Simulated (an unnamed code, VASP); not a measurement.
## SnS2 (Berndtite-2T) in two plane-wave programs

Aim: how closely do two programs agree when they are given the same cell, functional and k mesh? The cell is taken from a series of runs on this material, whose earlier steps may have relaxed, scaled, displaced or heated it; both programs get it as it stands.

Main program and level: unnamed code; plane waves, with VASP 6.6.1 beside it; PBEsol.

In doubt: the program warns that the response may not be converged on this k-mesh, which bears on dielectric and field responses.

### Step 1. Set-up

Symmetry: P-3m1, No. 164, trigonal system. The conventional cell has a = 3.639 Å, b = 3.639 Å, c = 5.868 Å, α = 90.00°, β = 90.00°, γ = 120.00°. Nearest to Sn lie 6 S at 2.57 Å. S has 3 Sn at 2.57 Å nearest. Farther neighbours and most contacts between anions are not listed.

### Step 2. The unnamed code: zone-centre phonons, PBEsol

Unnamed-code runs on norm-conserving files, of PseudoDojo where its log says so.

Second derivatives magnify differences that forces hide, and they need a tight electronic threshold.

File input.yaml:

```yaml
crystal:
  lattice:
    - [3.6389997434, 0.0, 0.0]
    - [-1.8194998717, 3.1514662222, 0.0]
    - [0.0, 0.0, 5.868]
  atoms:
    - { symbol: Sn, position: [0.0, 0.0, 0.0] }
    - { symbol: S, position: [0.3333333333, 0.6666666667, 0.2515792016] }
    - { symbol: S, position: [0.6666666667, 0.3333333333, 0.7484207984] }
kpoints:
  mp_grid: { grid: [6, 6, 4] }
hamiltonian:
  xc: pbesol
  pseudopotentials: { kind: nc }
scf:
  occupations: { method: fixed }
output:
  eigenvalues: true
phonons:
  method: dfpt
  dielectric: true
  rigid_motions: translations
  dynamical_quadrupoles: true
```

Command:

```sh
$ dft run input.yaml --threads 8 --pin off --max-ram 14336MiB --backend cpu --events-out ev --progress --plain --runs-dir out
```

Numbers of over 12 decimals in the logs are rounded to 6 here.

What it wrote:

```text
Engine: dft, aarch64-unknown-linux-gnu
Pseudopotentials: kind: nc
Pseudopotential: Sn, nc, valence charge 14, recommended cutoff 979.609905 eV (normal), Sn.nc.paw (PseudoDojo's, or run here from an input of PseudoDojo's: the run reads no file of this project's for it)
Pseudopotential: S, nc, valence charge 6, recommended cutoff 707.496042 eV (normal), S.nc.paw (PseudoDojo's, or run here from an input of PseudoDojo's: the run reads no file of this project's for it)
Functional definition: PBEsol
  exchange = pbesol_x
  correlation = pbesol_c
Crystal: 3 atoms, lattice volume = 67.295 Å³
Basis set: ecut = 979.609905 eV, 4685 PW (Γ), exchange–correlation on 80×80×120 points (8 copies of the dense FFT grid, shifted against one another)
Bands: 17, of which v1, the nominal top of the filled ones, is band 13 counted from 1 (12 counted from 0)
Symmetry: 12 space group operations
k-points: 47 of 144 (irreducible under 2 space group operations, time reversal used)
Non-local potential: Sn, projectors of the file, l = 0: 2, l = 1: 2, l = 2: 2, l = 3: 2
Non-local potential: S, projectors of the file, l = 0: 2, l = 1: 2, l = 2: 2
Initial density: superposition of atomic densities (chi_scale 0.1, normalization cell, long waves kept (reshape's long-wave potential 0.08 eV rms))
Initial wavefunctions: pseudopotential atomic-orbital guess
Functional: x = pbesol(κ = 0.804, μ = 0.123457), c = pbesol(β = 0.046)
SCF iter   1: F=—  HF=-2741.466323 eV  |F-HF|=—  |Δ(HF+E_count)|=         —  Δρ=3.15e-2  dr2=8.08e-1  ethr=3.10e-3  ⟨swp⟩=5.0  Hψ=3753  notcnv=0  defer=85
preconditioner: auto → Resta (q_TF=auto, 2.328 Å⁻¹)  ε∞=3.0  [insulator: Δε(μ)=1.421 eV  Ē_g=16.167 eV  n_scr=22 (ndim 8)  ℏωp=23.1 eV  f_vac=0.006  ε∞_Penn≈3.0]
SCF iter   2: F=—  HF=-2741.271255 eV  |F-HF|=—  |Δ(HF+E_count)|=   1.95e-1  Δρ=1.60e-2  dr2=1.63e-1  ethr=3.10e-3  ⟨swp⟩=2.2  Hψ=1260  notcnv=0  defer=84
SCF iter   3: F=—  HF=-2741.243142 eV  |F-HF|=—  |Δ(HF+E_count)|=   2.81e-2  Δρ=3.06e-3  dr2=4.58e-3  ethr=6.26e-4  ⟨swp⟩=2.3  Hψ=1150  notcnv=0  defer=90
SCF iter   4: F=—  HF=-2741.244307 eV  |F-HF|=—  |Δ(HF+E_count)|=   1.16e-3  Δρ=6.45e-4  dr2=5.94e-4  ethr=1.76e-5  ⟨swp⟩=2.8  Hψ=1278  notcnv=0  defer=91
SCF iter   5: F=—  HF=-2741.244237 eV  |F-HF|=—  |Δ(HF+E_count)|=   6.99e-5  Δρ=1.46e-4  dr2=1.56e-5  ethr=2.29e-6  ⟨swp⟩=2.0  Hψ=1193  notcnv=0  defer=89
SCF iter   6: F=—  HF=-2741.244267 eV  |F-HF|=—  |Δ(HF+E_count)|=   3.06e-5  Δρ=4.53e-5  dr2=2.30e-6  ethr=6.02e-8  ⟨swp⟩=2.0  Hψ=1172  notcnv=0  defer=86
SCF iter   7: F=—  HF=-2741.244281 eV  |F-HF|=—  |Δ(HF+E_count)|=   1.33e-5  Δρ=1.71e-5  dr2=5.22e-7  ethr=8.84e-9  ⟨swp⟩=2.2  Hψ=1196  notcnv=0  defer=14
SCF iter   8: F=—  HF=-2741.244280 eV  |F-HF|=—  |Δ(HF+E_count)|=   9.25e-8  Δρ=3.87e-6  dr2=2.09e-8  ethr=2.01e-9  ⟨swp⟩=2.0  Hψ=1012  notcnv=0  defer=18
SCF iter   9: F=—  HF=-2741.244280 eV  |F-HF|=—  |Δ(HF+E_count)|=   7.40e-9  Δρ=7.02e-7  dr2=1.01e-9  ethr=8.05e-11  ⟨swp⟩=2.0  Hψ=1078  notcnv=0  defer=19
SCF iter  10: F=-2741.244280 eV  HF=-2741.244280 eV  |F-HF|=3.18e-12  |Δ(HF+E_count)|=  4.69e-10  Δρ=1.25e-7  dr2=1.19e-11  ethr=1.00e-12  ⟨swp⟩=10.9  Hψ=5901  notcnv=0
SCF 1 converged in 10 iterations: F = -2741.244280 eV  dr2 = 1.19e-11
NSCF: frozen V_eff on 24 k-points
NSCF: frozen V_eff on 24 k-points
DFPT response loops at q = (0, 0, 0) (fractional): preconditioner auto → Resta (q_TF=auto, 2.328 Å⁻¹)  ε∞=6.6 (no band partly filled); β = 1.00, the filter's whole step (`scf.mixing.beta` (0.50) is not read by the response loops at its default; to damp them type it under 1.00, their step now; it binds the ground state too); Anderson in place of MSR1; while a model of the screening serves, it and β = 1 on shorter waves in the place of filter and β
DFPT response loops at Γ: preconditioner auto → Resta (q_TF=auto, 2.328 Å⁻¹)  ε∞=6.6 (no band partly filled); β = 1.00, the filter's whole step (`scf.mixing.beta` (0.50) is not read by the response loops at its default; to damp them type it under 1.00, their step now; it binds the ground state too); Broyden in place of MSR1
WARN: field response: the 6×6×4 k-mesh looks too coarse for the field response at k = (0.0000, 0.0000, 0.0000), direct gap 1.849 eV: take ε∞, Z* and everything formed from them as unconverged in the mesh. The response there varies over an interband length of 2.31 Å as this mesh's differences read it, which a coarse mesh reads short; the mesh's real-space period, 23.5 Å, is under 14 times that, 32.3 Å: field_mesh: auto, beside no phonons.dynamical_quadrupoles, solves it inside a basis that this mesh spans and, under method: fd, where it gets none, on a denser mesh; else type a denser kpoints.mp_grid, and compare
phonons.dynamical_quadrupoles, q = [0.0211, -0.0038, 0.0211]: solved on the whole k mesh, with every displacement of the atoms that it solves, because it does not carry the k mesh onto itself
NSCF: frozen V_eff on 288 k-points
[...]
phonons.dynamical_quadrupoles, q = [-0.0207, 0.0501, 0.0215]: solved on the whole k mesh, with every displacement of the atoms that it solves, because it does not carry the k mesh onto itself
NSCF: frozen V_eff on 288 k-points
DFPT response loops at q = (-0.020679, 0.050137, 0.021490) (fractional): mixed as the last ones told, above
phonons.dynamical_quadrupoles, q = [-0.0414, 0.1003, 0.0430]: solved on the whole k mesh, with every displacement of the atoms that it solves, because it does not carry the k mesh onto itself
NSCF: frozen V_eff on 288 k-points
DFPT response loops at q = (-0.041359, 0.100274, 0.042979) (fractional): mixed as the last ones told, above
SCF converged after 10 iterations
Free energy (F): -2741.244280 eV
Harris-Foulkes:  -2741.244280 eV  (|F-HF|=3.18e-12)
Internal energy: -2741.244280 eV  (E = F + TS)
E sigma→0 (E₀):  -2741.244280 eV
Fermi energy:    6.719951 eV
--- Per-component energies (eV) ---
  E_band       = -114.043582
  E_kinetic    = 1495.304945
  E_local      = -1641.801880  (includes V_loc(G=0)·N_el)
  E_nonlocal   = -986.861016
  E_hartree    = 763.341958
  E_xc         = -767.083848
  E_vxc        = -507.369410  (∫ρ·V_xc dr)
  E_ewald      = -1604.144439
  E_smearing   = -0.000000  (= −TS)
  E_closure    = 0.000000  (closes the sum)
  Σ components = -2741.244280   (vs F -2741.244280, Δ=0.00e0)
--- Band table (eV; the first three rows and the last of 47) ---
  k-point 0: bands = [... 9 lower, 6.0850, 6.3615, 6.3615, 6.7200, 8.5687, 10.2496, 12.0788, 12.0788]
  k-point 1: bands = [... 9 lower, 6.0303, 6.0303, 6.4434, 6.4434, 9.3033, 10.2948, 11.9387, 11.9387]
  k-point 2: bands = [... 9 lower, 5.9919, 5.9919, 6.5095, 6.5095, 9.7926, 10.3280, 11.8075, 11.8075]
  k-point 46: bands = [... 9 lower, 3.5587, 4.0745, 5.5499, 6.2786, 9.0684, 11.9133, 12.9863, 13.1149]
--- Phonons (Γ-DFPT): 4 representative perturbations + reference (Σ response iterations 18) ---
  k mesh reduced under 2 symmetry operations, with k and −k counted as one. Each operation leaves every solved perturbation unchanged. A smaller set is not considered because the run solves the response to a homogeneous field
  ASR residual: 5.524e-5 → 0.000e0 eV/Å²; symmetrization residual: 3.069e-6 eV/Å²
  ASR residual per site (eV/Å²): 5.52e-5 2.50e-5 2.50e-5
  Γ frequencies (cm⁻¹): 0.00 0.00 0.00 205.31 205.31 205.46 205.46 307.44 339.54
  ε∞ (high-frequency dielectric tensor):
        8.508252     0.000000     0.000000
        0.000000     8.508252     0.000000
        0.000000    -0.000000     6.500459
  ε⁰ (static dielectric tensor: ions relaxed, cell fixed):
       18.604796    -0.000000     0.000000
       -0.000000    18.604796    -0.000000
        0.000000    -0.000000     7.026921
  ε⁰ − ε∞ (ionic part):
       10.096545    -0.000000     0.000000
       -0.000000    10.096545    -0.000000
        0.000000    -0.000000     0.526463
  softest optical mode at Γ: 205.31 cm⁻¹; the repairs (sum rule, projections) moved no ω² at Γ by more than (0.67 cm⁻¹)²
  Born effective charges Z* (e; rows j = field, columns β = displacement):
    site 0:
         4.92613    0.00000    0.00000
         0.00000    4.92613    0.00000
         0.00000   -0.00000    1.85897
    site 1:
        -2.46306   -0.00000    0.00000
        -0.00000   -2.46306   -0.00000
         0.00000    0.00000   -0.92949
    site 2:
        -2.46306   -0.00000    0.00000
        -0.00000   -2.46306   -0.00000
         0.00000    0.00000   -0.92949
  Z* charge neutrality: 1.475e-5 e pre-enforcement
  k-mesh period / interband length: 23.5 Å / 2.31 Å = 10.16 at k = (0.0000, 0.0000, 0.0000), direct gap 1.849 eV — UNDER 14: by this measure the k-mesh is too coarse for the response
  optical modes at Γ without the LO–TO term, one row a degenerate level:
      ω (cm⁻¹)  modes    IR ((D/Å)²/amu)
        205.31      2             0.0000
        205.46      2            26.8949
        307.44      1             0.0000
        339.54      1             1.9150
  optical modes at Γ + LO–TO along q̂ = [1.0000, 0.0000, 0.0000]:
      ω (cm⁻¹)  modes    IR ((D/Å)²/amu)
        205.31      2             0.0000
        205.46      1            13.4475
[...]
optical modes at Γ + LO–TO along q̂ = [0.0000, 1.0000, 0.0000]:
      ω (cm⁻¹)  modes    IR ((D/Å)²/amu)
[...]
205.46      1            13.4475
        303.82      1            13.4475
        307.44      1             0.0000
        339.54      1             1.9150
  optical modes at Γ + LO–TO along q̂ = [0.0000, 0.0000, 1.0000]:
      ω (cm⁻¹)  modes    IR ((D/Å)²/amu)
        205.31      2             0.0000
        205.46      2            26.8949
        307.44      1             0.0000
        353.02      1             1.9150
  Dynamical quadrupoles Q (e·Å), at zero macroscopic field:
    site 0          xx        yy        zz        yz        xz        xy
      x         0.0000    0.0000    0.0000    0.0000    0.0000    0.0000
      y         0.0000    0.0000    0.0000    0.0000    0.0000    0.0000
      z         0.0000    0.0000    0.0000    0.0000    0.0000    0.0000
    site 1          xx        yy        zz        yz        xz        xy
      x         0.0000    0.0000    0.0000    0.0000    2.0692    2.2069
      y         2.2069   -2.2069    0.0000    2.0692    0.0000    0.0000
      z        -0.8179   -0.8179    4.0831    0.0000    0.0000   -0.0000
    site 2          xx        yy        zz        yz        xz        xy
      x         0.0000    0.0000    0.0000    0.0000   -2.0692   -2.2069
      y        -2.2069    2.2069    0.0000   -2.0692    0.0000    0.0000
      z         0.8179    0.8179   -4.0831    0.0000    0.0000   -0.0000
  Q's dependence on the step in q: 1.43e-2 e·Å; a scale of what the loops' stops leave: 1.27e-3 e·Å; fit residual: 1.37e-5 e·Å
  Born charges from the same solves miss those of the field response on the same k-mesh (before the sum rule is enforced) by 1.05e-1 e
  Clamped-ion proper piezoelectric tensor, from the sum of Q over the cell (C/m²):
                    xx        yy        zz        yz        xz        xy
      x       -0.00000  -0.00000   0.00000   0.00000   0.00000   0.00000
      y        0.00000   0.00000   0.00000   0.00000   0.00000  -0.00000
      z        0.00000   0.00000   0.00000   0.00000   0.00000  -0.00000
```

Wall time 6.7 min (8 threads of Arm Neoverse V2, shared host); peak memory 7 GiB.

[end of part 1 of 3]

[Lines on the potential files, build, host, timing and source positions are cut from VASP's logs without a mark.]

[Logs are printed without paths, hosts, clocks, repeated set-up lines and the standing remarks that a program may print on its own settings, such as how far it seeks lower states.]

[Hosts, paths, dates, database ids (printed as entryN), source tags and the programs' standing remarks are cut or masked in the printed files.]

[VASP runs that did not converge can be left out without a line of their own.]
